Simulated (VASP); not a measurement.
# Cd16Te11Se5 (P1) in VASP: single point with PBE

Aim: the single point of Cd16Te11Se5 with PBE.

All numbers are computed with VASP 6.6.1; they aren't measurements. Logs are shortened: lines on timing, memory, paths and dates and some standing lists are left out, and cuts for length are marked.

### Step 1. The cell of the first run

The typed cell holds 32 atoms: a = 6.442 Å, b = 13.013 Å, c = 13.018 Å, α = 90.01°, β = 90.00°, γ = 90.01°.

### Step 2. Single point, PBE

INCAR reads:

```
SYSTEM = Cd16Te11Se5
ALGO = Normal
EDIFF = 1E-7
ENCUT = 520
GGA = PE
ISIF = 2
ISMEAR = -1
LASPH = .True.
LCHARG = .False.
LREAL = Auto
LWAVE = .False.
NBANDS = 166
NELM = 80
PREC = Accurate
SIGMA = 0.01
```

KPOINTS reads:

```
k-points
0
Gamma
  3 1 1
  0 0 0
```

POSCAR reads:

```
Cd16Te11Se5
1.0
    6.4420200000     -0.0005700000      0.0002100000
   -0.0011400000     13.0127200000     -0.0006400000
    0.0004100000     -0.0006400000     13.0182800000
Se Cd Te
5 16 11
Direct
    0.2511200000      0.1281400000      0.3777200000
    0.2507200000      0.3753600000      0.6297100000
    0.7503800000      0.3811900000      0.8732300000
    0.7502800000      0.6219200000      0.1187100000
    0.2506000000      0.6180300000      0.8771400000
    0.0015100000      0.0001600000      0.0003800000
    0.0131100000      0.2468100000      0.2553300000
    0.4865100000      0.0061100000      0.2553100000
    0.5156100000      0.2589300000      0.9938300000
    0.0086900000      0.0064200000      0.4957200000
    0.9957200000      0.2634900000      0.7510300000
    0.5047200000      0.0001900000      0.7504000000
    0.4774800000      0.2529900000      0.5022500000
    0.9894500000      0.5033700000      0.9944800000
    0.9853400000      0.7421900000      0.2426500000
    0.5147400000      0.5044000000      0.2430700000
    0.4962700000      0.7367900000      0.9992800000
    0.0121000000      0.4930100000      0.5070100000
    0.0146100000      0.7412300000      0.7570500000
    0.4876000000      0.4942600000      0.7557100000
    0.5045900000      0.7485800000      0.5009500000
    0.2492900000      0.3781200000      0.1218500000
    0.7491500000      0.1278900000      0.1263000000
    0.7491100000      0.3742100000      0.3767800000
    0.2502700000      0.1309500000      0.8735500000
    0.7507000000      0.1311600000      0.6243400000
    0.2496100000      0.6222400000      0.3735300000
    0.2519100000      0.8709400000      0.1250600000
    0.7516500000      0.8761900000      0.3729200000
    0.2481900000      0.8742700000      0.6258500000
    0.7501800000      0.6192400000      0.6303600000
    0.7503300000      0.8691400000      0.8770700000
```

Potentials or basis: VASP PAW PBE potentials, release 64 (Se, Cd, Te).

Started as:

```console
$ cat potpaw_PBE.64/Se/POTCAR potpaw_PBE.64/Cd/POTCAR potpaw_PBE.64/Te/POTCAR > POTCAR
$ mpirun -np 1 vasp_std > vasp.out
```

OUTCAR:

```text
SYSTEM = Cd16Te11Se5
   EDIFF = 1E-7
   ENCUT = 520
   GGA = PE
   ISIF = 2
   ISMEAR = -1
   LASPH = .True.
   LREAL = Auto
   NELM = 80
   PREC = Accurate

 ion  position               nearest neighbor table
   1  0.251  0.128  0.378-   7 2.70  10 2.70   8 2.71  13 2.72
   2  0.251  0.375  0.630-  18 2.69  11 2.70  20 2.72  13 2.72
   3  0.750  0.381  0.873-   9 2.70  20 2.72  11 2.72  14 2.72
   4  0.750  0.622  0.119-  16 2.69  17 2.71  15 2.71  14 2.71
   5  0.251  0.618  0.877-  19 2.71  14 2.72  17 2.72  20 2.72
   6  0.002  0.000  0.000-  28 2.84  23 2.84  32 2.85  25 2.86
[... 24 lines left out ...]
  31  0.750  0.619  0.630-  18 2.85  19 2.85  20 2.86  21 2.86
  32  0.750  0.869  0.877-   6 2.85  19 2.85  12 2.85  17 2.86

  LATTYP: Found a triclinic cell.
 ALAT       =    18.3153651672
 B/A-ratio  =     0.3517276325
 C/A-ratio  =     1.5891645062
 COS(alpha) =     0.0000213887
 COS(beta)  =     0.6358081980
 COS(gamma) =     0.7034097058

  Lattice vectors:

 A1 = (  12.8836300000,  -0.0005000000, -13.0178600000)
 A2 = (   6.4420200000,  -0.0005700000,   0.0002100000)
 A3 = (   0.0003200000, -13.0114400000, -26.0359200000)

Analysis of symmetry for initial positions (statically):
=====================================================================
 Subroutine PRICEL returns:
 Original cell was already a primitive cell.

 Routine SETGRP: Setting up the symmetry group for a
 triclinic supercell.

 Subroutine GETGRP returns: Found  1 space group operations
 (whereof  1 operations were pure point group operations)
 out of a pool of  2 trial point group operations.

The static configuration has the point symmetry C_1 .

Analysis of symmetry for dynamics (positions and initial velocities):
=====================================================================
 Subroutine PRICEL returns:
 Original cell was already a primitive cell.

 Routine SETGRP: Setting up the symmetry group for a
 triclinic supercell.

 Subroutine GETGRP returns: Found  1 space group operations
 (whereof  1 operations were pure point group operations)
 out of a pool of  2 trial point group operations.

The dynamic configuration has the point symmetry C_1 .

 Subroutine INISYM returns: Found  1 space group operations
 (whereof  1 operations are pure point group operations),
 and found     1 'primitive' translations

----------------------------------------------------------------------------------------

                                     Primitive cell

  volume of cell :    1091.2990

  direct lattice vectors                    reciprocal lattice vectors
     6.442020000 -0.000570000  0.000210000     0.155230814  0.000013599 -0.000004888
    -0.001140000 13.012720000 -0.000640000     0.000006799  0.076847885  0.000003778
     0.000410000 -0.000640000 13.018280000    -0.000002504  0.000003778  0.076815063

  length of vectors
     6.442020029 13.012720066 13.018280022     0.155230815  0.076847885  0.076815064

  position of ions in fractional coordinates (direct lattice)
     0.251120000  0.128140000  0.377720000
     0.250720000  0.375360000  0.629710000
     0.750380000  0.381190000  0.873230000
     0.750280000  0.621920000  0.118710000
     0.250600000  0.618030000  0.877140000
     0.001510000  0.000160000  0.000380000
[... 24 lines left out ...]
     0.750180000  0.619240000  0.630360000
     0.750330000  0.869140000  0.877070000

  ion indices of the primitive-cell ions
   primitive index   ion index
                 1           1
                 2           2
                 3           3
                 4           4
                 5           5
                 6           6
[... 24 lines left out ...]
                31          31
                32          32

----------------------------------------------------------------------------------------

 KPOINTS: k-points

Automatic generation of k-mesh.
 Grid dimensions read from file:
 generate k-points for:    3    1    1

 Generating k-lattice:

  Cartesian coordinates                     Fractional coordinates (reciprocal lattice)
     0.051743605  0.000004533 -0.000001629     0.333333333  0.000000000  0.000000000
     0.000006799  0.076847885  0.000003778    -0.000000000  1.000000000  0.000000000
    -0.000002504  0.000003778  0.076815063     0.000000000  0.000000000  1.000000000

  Length of vectors
     0.051743605  0.076847885  0.076815064

  Shift w.r.t. Gamma in fractional coordinates (k-lattice)
     0.000000000  0.000000000  0.000000000

 Subroutine IBZKPT returns following result:
 ===========================================

 Found      2 irreducible k-points:

 Following reciprocal coordinates:
            Coordinates               Weight
  0.000000  0.000000  0.000000      1.000000
  0.333333 -0.000000  0.000000      2.000000
   k-points           NKPTS =      2   k-points in BZ     NKDIM =      2   number of bands    NBANDS=    166
   number of dos      NEDOS =    301   number of ions     NIONS =     32
   total plane-waves  NPLWV = 460992
   dimension x,y,z NGX =    48 NGY =   98 NGZ =   98
   dimension x,y,z NGXF=    96 NGYF=  196 NGZF=  196
   ions per type =               5  16  11
   NGX,Y,Z   is equivalent  to a cutoff of  12.39, 12.52, 12.51 a.u.
   NGXF,Y,Z  is equivalent  to a cutoff of  24.77, 25.04, 25.03 a.u.
 SYSTEM =  Cd16Te11Se5
   PREC   = accura    normal or accurate (medium, high low for compatibility)
   ISTART =      0    job   : 0-new  1-cont  2-samecut
   ICHARG =      2    charge: 1-file 2-atom 10-const
   ISPIN  =      1    spin polarized calculation?
   LNONCOLLINEAR =      F non collinear calculations
   LSORBIT =      F    spin-orbit coupling
   LASPH  =      T    aspherical Exc in radial PAW
   ENCUT  =  520.0 eV  38.22 Ry    6.18 a.u.  11.98 24.20 24.21*2*pi/ulx,y,z
   NELM   =     80;   NELMIN=  2; NELMDL= -5     # of ELM steps
   EDIFF  = 0.1E-06   stopping-criterion for ELM
   LREAL  =      T    real-space projection
   EDIFFG = 0.1E-05   stopping-criterion for IOM
   NSW    =      0    number of steps for IOM
   IBRION =     -1    ionic relax: 0-MD 1-quasi-New 2-CG
   NFREE  =      0    steps in history (QN), initial steepest desc. (CG)
   ISIF   =      2    stress and relaxation
   ISYM   =      2    0-nonsym 1-usesym 2-fastsym
   POTIM  = 0.5000    time-step for ionic-motion
   TEBEG  =    0.0;   TEEND  =   0.0 temperature during run
   PSTRESS=    0.0 pullay stress
   NELECT =     288.0000    total number of electrons
   NUPDOWN=      -1.0000    fix difference up-down
   EMIN   =  10.00;   EMAX   =-10.00  energy-range for DOS
   EFERMI =   0.00;   METHOD = LEGACY
   ISMEAR =    -1;   SIGMA  =   0.01  broadening in eV -4-tet -1-fermi 0-gaus
   EFERMI_NEDOS =   21; number of points for ismear=-14 and -15
   IALGO  =     38    algorithm
   IMIX   =      4    mixing-type and parameters
     AMIX     =   0.40;   BMIX     =  1.00
     AMIX_MAG =   1.60;   BMIX_MAG =  1.00
  volume/ion in A,a.u.               =      34.10       230.14
  Fermi-wavevector in a.u.,A,eV,Ry     =   1.050085  1.984373 15.002849  1.102678
  Thomas-Fermi vector in A             =   2.185074
   LORBIT       =      0    0 simple, 1 ext, 2 COOP (PROOUT), +10 PAW based schemes
   GGA     = PE    functional components
   LHFCALC =     F    Hartree Fock is set to
   AEXX    =    0.0000 exact exchange contribution
   IVDW    =     0    specifies the selected vdW correction
   LEPSILON=     F    determine dielectric tensor
   LRPA    =     F    only Hartree local field effects (RPA)
 non-spin polarized calculation
  energy-cutoff  :      520.00
  volume of cell :     1091.30
 maximum number of plane-waves:     29408
 NGX is ok and might be reduce to    48
   NGX = 23   NGY = 49   NGZ = 49

 number of electron     288.0000008 magnetization

 Free energy of the ion-electron system (eV)
  ---------------------------------------------------
  ext. energy  EPLUGINS =         0.00000000
  ---------------------------------------------------
  free energy    TOTEN  =       -79.81061407 eV

  energy without entropy =      -79.81061407  energy(sigma->0) =      -79.81061407

 E-fermi :   1.7593     XC(G=0):  -8.4117

 val. band max:        1.5370172359   @ k =   0.0000   0.0000   0.0000
 cond. band min:       1.9803253346   @ k =   0.0000   0.0000   0.0000
 fundamental gap:      0.4433080987
 Fermi energy:         1.7592968243

 k-point     1 :       0.0000    0.0000    0.0000
  band No.  band energies     occupation
      1     -10.8016      2.00000
      2     -10.7349      2.00000
      3     -10.7044      2.00000
      4     -10.6457      2.00000
      5     -10.6345      2.00000
      6      -9.1808      2.00000
[... 148 lines left out ...]
    155       4.5259      0.00000
    156       4.6097      0.00000

 k-point     2 :       0.3333   -0.0000    0.0000
  band No.  band energies     occupation
      1     -10.7599      2.00000
      2     -10.7271      2.00000
      3     -10.6941      2.00000
      4     -10.6648      2.00000
      5     -10.6555      2.00000
      6      -9.0973      2.00000
[... 148 lines left out ...]
    155       4.7796      0.00000
    156       4.8891      0.00000
 [bands above 156 left out]

------------------------ aborting loop because EDIFF is reached ----------------------------------------

  FORCE on cell =-STRESS in cart. coord.  units (eV):
  Direction    XX          YY          ZZ          XY          YZ          ZX
  --------------------------------------------------------------------------------------
  -------------------------------------------------------------------------------------
  Total        1.0397393      0.9530726      0.9610574      0.0143917      0.0032907      0.0034002
  in kB        1.5264806      1.3992419      1.4109647      0.0211290      0.0048312      0.0049919
  external PRESSURE =       1.4455624 kB  Pullay stress =       0.0000000 kB

 VOLUME and BASIS-vectors are now :
 -----------------------------------------------------------------------------
  energy-cutoff  :      520.00
  volume of cell :     1091.30
      direct lattice vectors                 reciprocal lattice vectors
     6.442020000 -0.000570000  0.000210000     0.155230814  0.000013599 -0.000004888
    -0.001140000 13.012720000 -0.000640000     0.000006799  0.076847885  0.000003778
     0.000410000 -0.000640000 13.018280000    -0.000002504  0.000003778  0.076815063

 POSITION                                       TOTAL-FORCE (eV/Angst)
 -----------------------------------------------------------------------------------
      1.61773      1.66707      4.91724         0.012346     -0.010786     -0.000071
      1.61497      4.88391      8.19755         0.011415     -0.003887     -0.011712
      4.83389      4.95933     11.36787         0.002006      0.000385      0.001499
      4.83266      8.09237      1.54516         0.005559     -0.001261     -0.008275
      1.61403      8.04155     11.41851         0.003317     -0.003505     -0.003475
      0.00973      0.00208      0.00495         0.002091      0.003544     -0.002299
[... 24 lines left out ...]
      4.83223      8.05717      8.20596        -0.003680     -0.009711     -0.002096
      4.83301     11.30889     11.41754        -0.001014      0.007146      0.002125
 -----------------------------------------------------------------------------------
    total drift:                                0.020963     -0.066382     -0.032405

  FREE ENERGIE OF THE ION-ELECTRON SYSTEM (eV)
  ---------------------------------------------------
  free  energy   TOTEN  =       -79.8106140737 eV

  energy  without entropy=      -79.8106140736  energy(sigma->0) =      -79.81061407
```

Wall time 8.2 min (1 thread of Intel Xeon Platinum 8488C (Sapphire Rapids), shared host); peak memory 0.99 GiB.

Results:

```
Free energy            : -79.8106 eV
Pressure               : 0.1 GPa
Largest force          : 0.017 eV/Å
Band gap on the k mesh : 0.44 eV
```

Forces on the atoms (eV/Å):
```
Se   0.012 -0.011  0.000
Se   0.011 -0.004 -0.012
Se   0.002  0.000  0.001
Se   0.006 -0.001 -0.008
Se   0.003 -0.004 -0.003
Cd   0.002  0.004 -0.002
Cd  -0.004  0.009 -0.006
Cd   0.000 -0.003 -0.005
Cd  -0.005 -0.005  0.008
Cd  -0.007 -0.005  0.006
Cd  -0.004 -0.009  0.001
Cd   0.000  0.003  0.003
Cd   0.007  0.004  0.002
Cd   0.003 -0.003  0.005
Cd   0.000  0.004  0.004
Cd  -0.003 -0.002  0.011
Cd  -0.002  0.011  0.001
Cd  -0.005  0.010 -0.007
Cd  -0.002  0.009 -0.004
Cd   0.000  0.006 -0.004
Cd  -0.002 -0.001  0.001
Te  -0.005 -0.003  0.006
Te  -0.001 -0.005  0.004
Te  -0.002 -0.004 -0.005
Te  -0.003 -0.006 -0.002
Te   0.003 -0.005  0.000
Te  -0.003  0.000 -0.003
Te   0.004  0.009  0.007
Te   0.003  0.003  0.000
Te  -0.003  0.001  0.002
Te  -0.004 -0.010 -0.002
Te  -0.001  0.007  0.002
```

Caveat: the k points lie up to 0.48 Å⁻¹ apart; semilocal functionals underestimate gaps, and a narrow one can read as zero; spin-orbit coupling is left out, which moves the levels of the heavy elements.
